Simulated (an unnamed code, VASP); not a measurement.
# Cross-check of GdCu2C2 between VASP and the unnamed code, part 2 of 2

One calculation is typed for both programs; each brings its own data sets. How far apart do they land? The two relaxations start from unlike cells of this crystal (the structure described is the unnamed code's start), so only their ends are compared.

VASP 6.6.1 and the unnamed code.

So far: The structure; the unnamed code: relaxation of cell and atoms, PBE.

The structure was built from a prototype and need not be the compound's stable phase.

## 3. VASP: relaxation of cell and atoms, PBE

Level of this step: PBE, spin-polarised from a ferromagnetic start; plane waves and PAW (Gd, Cu, C) (VASP).

Its own start cell and the same functional, mesh and smearing now go to VASP, with its own data sets.

Lines of VASP's logs that name or quote its potential files are left out.

Input file INCAR:

```
SYSTEM = GdCu2C2
PREC = Accurate
ENCUT = 600
EDIFF = 1E-07
NELM = 200
ISMEAR = -1
SIGMA = 0.05
LREAL = .FALSE.
ALGO = Normal
GGA = PE
NBANDS = 36
ISPIN = 2
MAGMOM = 6.84 -0 -0 -0.02 -0.02
LASPH = .TRUE.
LMAXMIX = 6
AMIX = 0.2
BMIX = 1E-04
AMIX_MAG = 0.8
BMIX_MAG = 1E-04
LORBIT = 11
LWAVE = .FALSE.
LCHARG = .FALSE.
ISIF = 3
IBRION = 2
NSW = 80
EDIFFG = -0.005
GGA_COMPAT = .FALSE.
NELMIN = 4
KPAR = 2
```

Input file POSCAR:

```
GdCu2C2
1.0
   -1.8098448788      1.8098448788      4.3750543055
    1.8098448788     -1.8098448788      4.3750543055
    1.8098448788      1.8098448788     -4.3750543055
Gd Cu C
1 2 2
Direct
    0.0000000000      0.0000000000      0.0000000000
    0.2500000000      0.7500000000      0.5000000000
    0.7500000000      0.2500000000      0.5000000000
    0.5859119115      0.5859119115      0.0000000000
    0.4140880885      0.4140880885      0.0000000000
```

Input file KPOINTS:

```
Automatic mesh
0
Gamma
8 8 8
0 0 0
```

PAW data sets: Gd, Cu and C (PBE family, release 64).

Command:

```sh
> mpirun -np 2 vasp_std
```

Numbers of over 12 decimals in the logs are rounded to 6 here.

What it wrote:

```text
[banner, memory and clock lines left out]
running    2 mpi-ranks, on    1 nodes
 distrk:  each k-point on    1 cores,    2 groups
 distr:  one band on    1 cores,    1 groups

 POSCAR found type information on POSCAR GdCuC
 POSCAR found :  3 types and       5 ions
 LDA part: xc-table for (Slater+PW92), standard interpolation
 POSCAR, INCAR and KPOINTS ok, starting setup
 FFT: planning ... GRIDC
 FFT: planning ... GRID_SOFT
 FFT: planning ... GRID
 WAVECAR not read
 entering main loop
       N       E                     dE             d eps       ncg     rms          rms(c)
DAV:   1     0.374023913751E+03    0.37402E+03   -0.20027E+04 11688   0.698E+03
DAV:   2     0.467983508094E+02   -0.32723E+03   -0.28887E+03 10312   0.624E+02
DAV:   3    -0.307654071973E+02   -0.77564E+02   -0.67991E+02 11728   0.219E+02
DAV:   4    -0.395281455187E+02   -0.87627E+01   -0.84667E+01 14552   0.753E+01
DAV:   5    -0.407781478751E+02   -0.12500E+01   -0.12392E+01 16796   0.230E+01    0.541E+01
DAV:   6    -0.373059825495E+02    0.34722E+01   -0.40243E+01 15248   0.175E+02    0.373E+01
DAV:   7    -0.362473035703E+02    0.10587E+01   -0.81570E+00 15040   0.801E+01    0.427E+01
DAV:   8    -0.363641096963E+02   -0.11681E+00   -0.13257E+00 15052   0.106E+01    0.441E+01
DAV:   9    -0.364052865898E+02   -0.41177E-01   -0.16800E-01 16048   0.540E+00    0.516E+01
DAV:  10    -0.363541032933E+02    0.51183E-01   -0.13007E-01 13588   0.880E+00    0.209E+01
DAV:  11    -0.363887101534E+02   -0.34607E-01   -0.32359E-01 15512   0.446E+01    0.259E+01
DAV:  12    -0.363366232262E+02    0.52087E-01   -0.17263E-01 15012   0.260E+01    0.146E+01
DAV:  13    -0.363339450137E+02    0.26782E-02   -0.30066E-02 15652   0.677E+00    0.520E+00
DAV:  14    -0.363341194764E+02   -0.17446E-03   -0.10075E-02 16760   0.256E+00    0.542E+00
[...]
DAV:  18    -0.363341426584E+02    0.72708E-04   -0.87382E-05 16152   0.145E-01    0.118E+00
DAV:  19    -0.363341266077E+02    0.16051E-04   -0.56572E-05 16448   0.169E-01    0.797E-01
DAV:  20    -0.363341237535E+02    0.28542E-05   -0.13878E-05 16820   0.610E-02    0.459E-01
DAV:  21    -0.363341230295E+02    0.72392E-06   -0.45530E-06 14892   0.115E-01    0.254E-01
DAV:  22    -0.363341221589E+02    0.87064E-06   -0.48598E-06 16432   0.427E-02    0.986E-02
DAV:  23    -0.363341225293E+02   -0.37035E-06   -0.16806E-06 15768   0.365E-02    0.583E-02
DAV:  24    -0.363341227364E+02   -0.20710E-06   -0.22892E-07  6752   0.909E-03    0.122E-02
DAV:  25    -0.363341227515E+02   -0.15114E-07   -0.19293E-07  8496   0.423E-03
   1 F= -.36334123E+02 E0= -.36328684E+02  d E =-.363341E+02  mag=     6.8984
 curvature:   0.00 expect dE= 0.000E+00 dE for cont linesearch  0.000E+00
 trial: gam= 0.00000 g(F)=  0.251E-05 g(S)=  0.255E-04 ort = 0.000E+00 (trialstep = 0.100E+01)
 search vector abs. value=  0.280E-04
 bond charge predicted
       N       E                     dE             d eps       ncg     rms          rms(c)
DAV:   1    -0.363347763443E+02   -0.65361E-03   -0.76392E-03 13072   0.255E+00    0.119E+00
DAV:   2    -0.363342002880E+02    0.57606E-03   -0.15043E-03 12244   0.145E+00    0.366E-01
DAV:   3    -0.363341548790E+02    0.45409E-04   -0.16902E-04 15844   0.488E-01    0.268E-01
DAV:   4    -0.363341329683E+02    0.21911E-04   -0.31953E-05 14772   0.529E-02    0.855E-02
DAV:   5    -0.363341240072E+02    0.89611E-05   -0.78942E-06 16764   0.135E-01    0.131E-01
DAV:   6    -0.363341210473E+02    0.29599E-05   -0.19039E-06 15436   0.150E-02    0.121E-01
DAV:   7    -0.363341163428E+02    0.47044E-05   -0.22894E-06 13160   0.398E-02    0.562E-02
DAV:   8    -0.363341141038E+02    0.22390E-05   -0.56476E-06 16612   0.439E-02    0.622E-02
DAV:   9    -0.363341142279E+02   -0.12414E-06   -0.92659E-07 12788   0.139E-02    0.202E-02
DAV:  10    -0.363341141478E+02    0.80097E-07   -0.71027E-08  7208   0.633E-03
   2 F= -.36334114E+02 E0= -.36328666E+02  d E =0.860363E-05  mag=     6.8987
 trial-energy change:    0.000009  1 .order    0.000001   -0.000028    0.000030
 step:   0.3134(harm=  0.4832)  dis= 0.00008  next Energy=   -36.334127 (dE=-0.416E-05)
 bond charge predicted
       N       E                     dE             d eps       ncg     rms          rms(c)
DAV:   1    -0.363344346287E+02   -0.32040E-03   -0.36217E-03 13048   0.175E+00    0.816E-01
DAV:   2    -0.363341667742E+02    0.26785E-03   -0.70908E-04 12292   0.961E-01    0.250E-01
DAV:   3    -0.363341444456E+02    0.22329E-04   -0.78775E-05 16004   0.371E-01    0.179E-01
DAV:   4    -0.363341341952E+02    0.10250E-04   -0.15964E-05 15140   0.372E-02    0.462E-02
DAV:   5    -0.363341301583E+02    0.40369E-05   -0.42291E-06 16460   0.105E-01    0.911E-02
DAV:   6    -0.363341296139E+02    0.54440E-06   -0.71785E-07 11128   0.615E-03    0.846E-02
DAV:   7    -0.363341279435E+02    0.16704E-05   -0.50552E-07 11072   0.192E-02    0.602E-02
DAV:   8    -0.363341260181E+02    0.19253E-05   -0.37574E-06 15188   0.379E-02    0.517E-02
DAV:   9    -0.363341262570E+02   -0.23886E-06   -0.13413E-06 13156   0.126E-02    0.211E-02
DAV:  10    -0.363341262293E+02    0.27649E-07   -0.10490E-07  8468   0.716E-03
   3 F= -.36334126E+02 E0= -.36328685E+02  d E =-.347786E-05  mag=     6.8986
 curvature:  -0.22 expect dE=-0.502E-06 dE for cont linesearch -0.443E-06
 trial: gam= 0.00000 g(F)=  0.100E-08 g(S)=  0.233E-05 ort =-0.759E-05 (trialstep = 0.863E+00)
 search vector abs. value=  0.233E-05
 reached required accuracy - stopping structural energy minimisation
```

From OUTCAR (step 3):

```text
ion  position               nearest neighbor table
   1  0.000  0.000  0.000-   4 2.67   4 2.67   4 2.67   5 2.67   4 2.67   5 2.67   5 2.67   5 2.67
                             2 2.84   3 2.84   3 2.84   2 2.84   3 2.84   2 2.84   2 2.84   3 2.84
   2  0.250  0.750  0.500-   5 2.31   4 2.31   5 2.31   4 2.31   3 2.56   3 2.56   3 2.56   3 2.56
                             1 2.84   1 2.84   1 2.84   1 2.84
   3  0.750  0.250  0.500-   5 2.31   4 2.31   5 2.31   4 2.31   2 2.56   2 2.56   2 2.56   2 2.56
                             1 2.84   1 2.84   1 2.84   1 2.84
   4  0.586  0.586  0.000-   5 1.50   3 2.31   2 2.31   2 2.31   3 2.31   1 2.67   1 2.67   1 2.67
                             1 2.67
   5  0.414  0.414  0.000-   4 1.50   3 2.31   2 2.31   2 2.31   3 2.31   1 2.67   1 2.67   1 2.67
                             1 2.67

  LATTYP: Found a body centered tetragonal cell.
 ALAT       =     3.6196897576
 C/A-ratio  =     2.4173642486

 Subroutine GETGRP returns: Found 16 space group operations
 (whereof 16 operations were pure point group operations)

The static configuration has the point symmetry D_4h.

 Found     59 irreducible k-points:

   k-points           NKPTS =     59   k-points in BZ     NKDIM =     59   number of bands    NBANDS=     36

   dimension x,y,z NGX =    40 NGY =   40 NGZ =   40
   dimension x,y,z NGXF=    80 NGYF=   80 NGZF=   80

   ENCUT  =  600.0 eV  44.10 Ry    6.64 a.u.  10.12 10.12 10.12*2*pi/ulx,y,z

   NELECT =      48.0000    total number of electrons

 k-points in reciprocal lattice and weights: Automatic mesh
   0.00000000  0.00000000  0.00000000       0.002
   0.12500000 -0.00000000  0.00000000       0.016
   0.25000000 -0.00000000  0.00000000       0.016
   0.37500000 -0.00000000  0.00000000       0.016
   0.50000000 -0.00000000  0.00000000       0.008
   0.12500000  0.12500000  0.00000000       0.016
   0.25000000  0.12500000  0.00000000       0.031
   0.37500000  0.12500000  0.00000000       0.031
   0.50000000  0.12500000  0.00000000       0.031
[...]
-0.37500000 -0.37500000  0.37500000       0.004
   0.50000000  0.50000000  0.50000000       0.002

 average (electrostatic) potential at core
       1 -37.8056       2 -64.6215       3 -64.6215       4 -48.3216       5 -48.3216

 E-fermi :   7.4302

 spin component 1
 k-point     1 :       0.0000    0.0000    0.0000
  band No.  band energies     occupation
    ...
     25       5.6526      1.00000
     26       5.6526      1.00000
     27       6.0780      1.00000
     28       6.0780      1.00000
     29       6.2574      1.00000
     30       9.2753      0.00000
     31      11.1916      0.00000
     32      11.1991      0.00000
     33      13.5188      0.00000
     34      13.5622      0.00000
    ...

 k-point     2 :       0.1250   -0.0000    0.0000
  band No.  band energies     occupation
    ...
     25       5.1736      1.00000
     26       5.6436      1.00000
     27       5.8014      1.00000
     28       6.3857      1.00000
     29       7.2479      0.97461
     30       9.2752      0.00000
     31      11.7021      0.00000
     32      11.7836      0.00000
     33      12.3285      0.00000
     34      13.5153      0.00000
    ...

 k-point     3 :       0.2500   -0.0000    0.0000
  band No.  band energies     occupation
    ...
     24       4.5036      1.00000
     25       4.7367      1.00000
     26       5.2530      1.00000
     27       5.9012      1.00000
     28       7.2890      0.94399
     29       8.5479      0.00000
     30       9.1437      0.00000
     31      11.0449      0.00000
     32      12.5389      0.00000
     33      12.7572      0.00000
    ...

 k-point     4 :       0.3750   -0.0000    0.0000
  band No.  band energies     occupation
    ...
     23       4.1973      1.00000
     24       4.3651      1.00000
     25       4.5157      1.00000
     26       4.9551      1.00000
     27       6.4319      1.00000
     28       8.3884      0.00000
     29       8.5075      0.00000
     30      10.1590      0.00000
     31      10.2312      0.00000
     32      11.3348      0.00000
    ...

 k-point     5 :       0.5000   -0.0000    0.0000
  band No.  band energies     occupation
    ...
     23       4.0437      1.00000
     24       4.2077      1.00000
     25       4.4770      1.00000
     26       4.8468      1.00000
     27       7.0754      0.99917
     28       7.8294      0.00034
     29       9.2097      0.00000
     30       9.8775      0.00000
     31      10.4651      0.00000
     32      11.4632      0.00000
    ...

 k-point     6 :       0.1250    0.1250    0.0000
  band No.  band energies     occupation
    ...
     24       4.6566      1.00000
     25       5.0416      1.00000
     26       5.3174      1.00000
     27       6.1865      1.00000
     28       6.7765      1.00000
     29       7.9301      0.00005
     30       9.2422      0.00000
     31      11.3580      0.00000
     32      11.4860      0.00000
     33      12.8544      0.00000
    ...

  Total       -0.0092258     -0.0092258     -0.0084341      0.0000000     -0.0000000      0.0000000
  in kB       -0.2577947     -0.2577947     -0.2356702      0.0000000     -0.0000000      0.0000000
  external PRESSURE =      -0.2504198 kB  Pullay stress =       0.0000000 kB

  energy-cutoff  :      600.00
  volume of cell :       57.34
      direct lattice vectors                 reciprocal lattice vectors
    -1.809996181  1.809996181  4.375496585     0.000000000  0.276243677  0.114272744
     1.809996181 -1.809996181  4.375496585     0.276243677  0.000000000  0.114272744
     1.809996181  1.809996181 -4.375496585     0.276243677  0.276243677  0.000000000

 POSITION                                       TOTAL-FORCE (eV/Angst)
 -----------------------------------------------------------------------------------
      0.00000      0.00000      0.00000        -0.000000     -0.000000     -0.000000
      1.81000      0.00000      2.18775        -0.000000     -0.000000     -0.000000
      0.00000      1.81000      2.18775        -0.000000     -0.000000     -0.000000
      0.00000      0.00000      5.12739         0.000000      0.000000      0.000102
      0.00000      0.00000      3.62360         0.000000      0.000000     -0.000102
 -----------------------------------------------------------------------------------
    total drift:                                0.000000     -0.000000     -0.000000

  FREE ENERGIE OF THE ION-ELECTRON SYSTEM (eV)
  ---------------------------------------------------
  free  energy   TOTEN  =       -36.3341262293 eV

  energy  without entropy=      -36.3232441507  energy(sigma->0) =      -36.32868519

 reached required accuracy - stopping structural energy minimisation

 total charge
# of ion       s       p       d       f       tot
--------------------------------------------------
    1        2.029   5.644   0.627   7.038  15.339
    2        0.425   0.432   9.186   0.000  10.043
    3        0.425   0.432   9.186   0.000  10.043
    4        0.828   1.466   0.000   0.000   2.294
    5        0.828   1.466   0.000   0.000   2.294
--------------------------------------------------
tot          4.535   9.440  19.000   7.038  40.013

 magnetization (x)
# of ion       s       p       d       f       tot
--------------------------------------------------
    1       -0.005  -0.079   0.072   6.752   6.740
    2       -0.001   0.004  -0.004   0.000  -0.001
    3       -0.001   0.004  -0.004   0.000  -0.001
    4       -0.004  -0.026   0.000   0.000  -0.030
    5       -0.004  -0.026   0.000   0.000  -0.030
--------------------------------------------------
tot         -0.016  -0.123   0.065   6.752   6.678

[... 6 further parts left out ...]
```

The cell holds one magnetic atom, so no antiferromagnetic order fits into it. Without U or exact exchange, f electrons of an open shell come out too delocalised. The run keeps the 16 symmetry operations of its start, so it cannot find a distortion of lower symmetry.

## 4. Comparison

Known differences besides the potentials themselves: VASP starts from the moments at which the unnamed code ended; the data sets hold 64 valence electrons in the unnamed code (on its default PAW (the set named soft_2) files) and 48 in VASP; the cutoff is 420 eV in the unnamed code and 600 eV in VASP; the unnamed code adds a Pulay correction to the stress that steers its cell, VASP none; site moments are counted in spheres of each program's own size. Total energies have different zeros and are not compared.

The two programs side by side:

```
                                         quantity  unnamed  VASP  difference
                                      volume (Å³)   57.24  57.34     -0.17 %
edge a after relaxation, in the typed setting (Å)   5.064  5.069     -0.10 %
                                total moment (μB)    6.89   6.90        0.00
                               moment on Gd1 (μB)    6.84   6.74       +0.10
```

VASP's last cycles still show a density residual of 2e-03, so its state may not be settled.

## 5. What came out

```yaml
difference_in_volume_relaxation_of_cell_and_atoms_pbe: -0.17 %
```

**Reading.** The difference in volume is -0.17 % (relaxation of cell and atoms, PBE), within the 1.2 % picked in this series as the mark of a large difference, as far as the stopping tolerances let one tell. The data sets hold unlike numbers of valence electrons (64 in the unnamed code and 48 in VASP), so part of the differences may come from the potentials. Such differences can come from data sets, numerical settings and the points named under the comparisons, not from the functional's error against experiment.

[Lines on the potential files, build, host, timing and source positions are cut from VASP's logs without a mark.]

[Logs are printed without paths, hosts, clocks, repeated set-up lines and the standing remarks that a program may print on its own settings, such as how far it seeks lower states.]

[Hosts, paths, dates, database ids (printed as entryN), source tags and the programs' standing remarks are cut or masked in the printed files.]

[VASP runs that did not converge can be left out without a line of their own.]
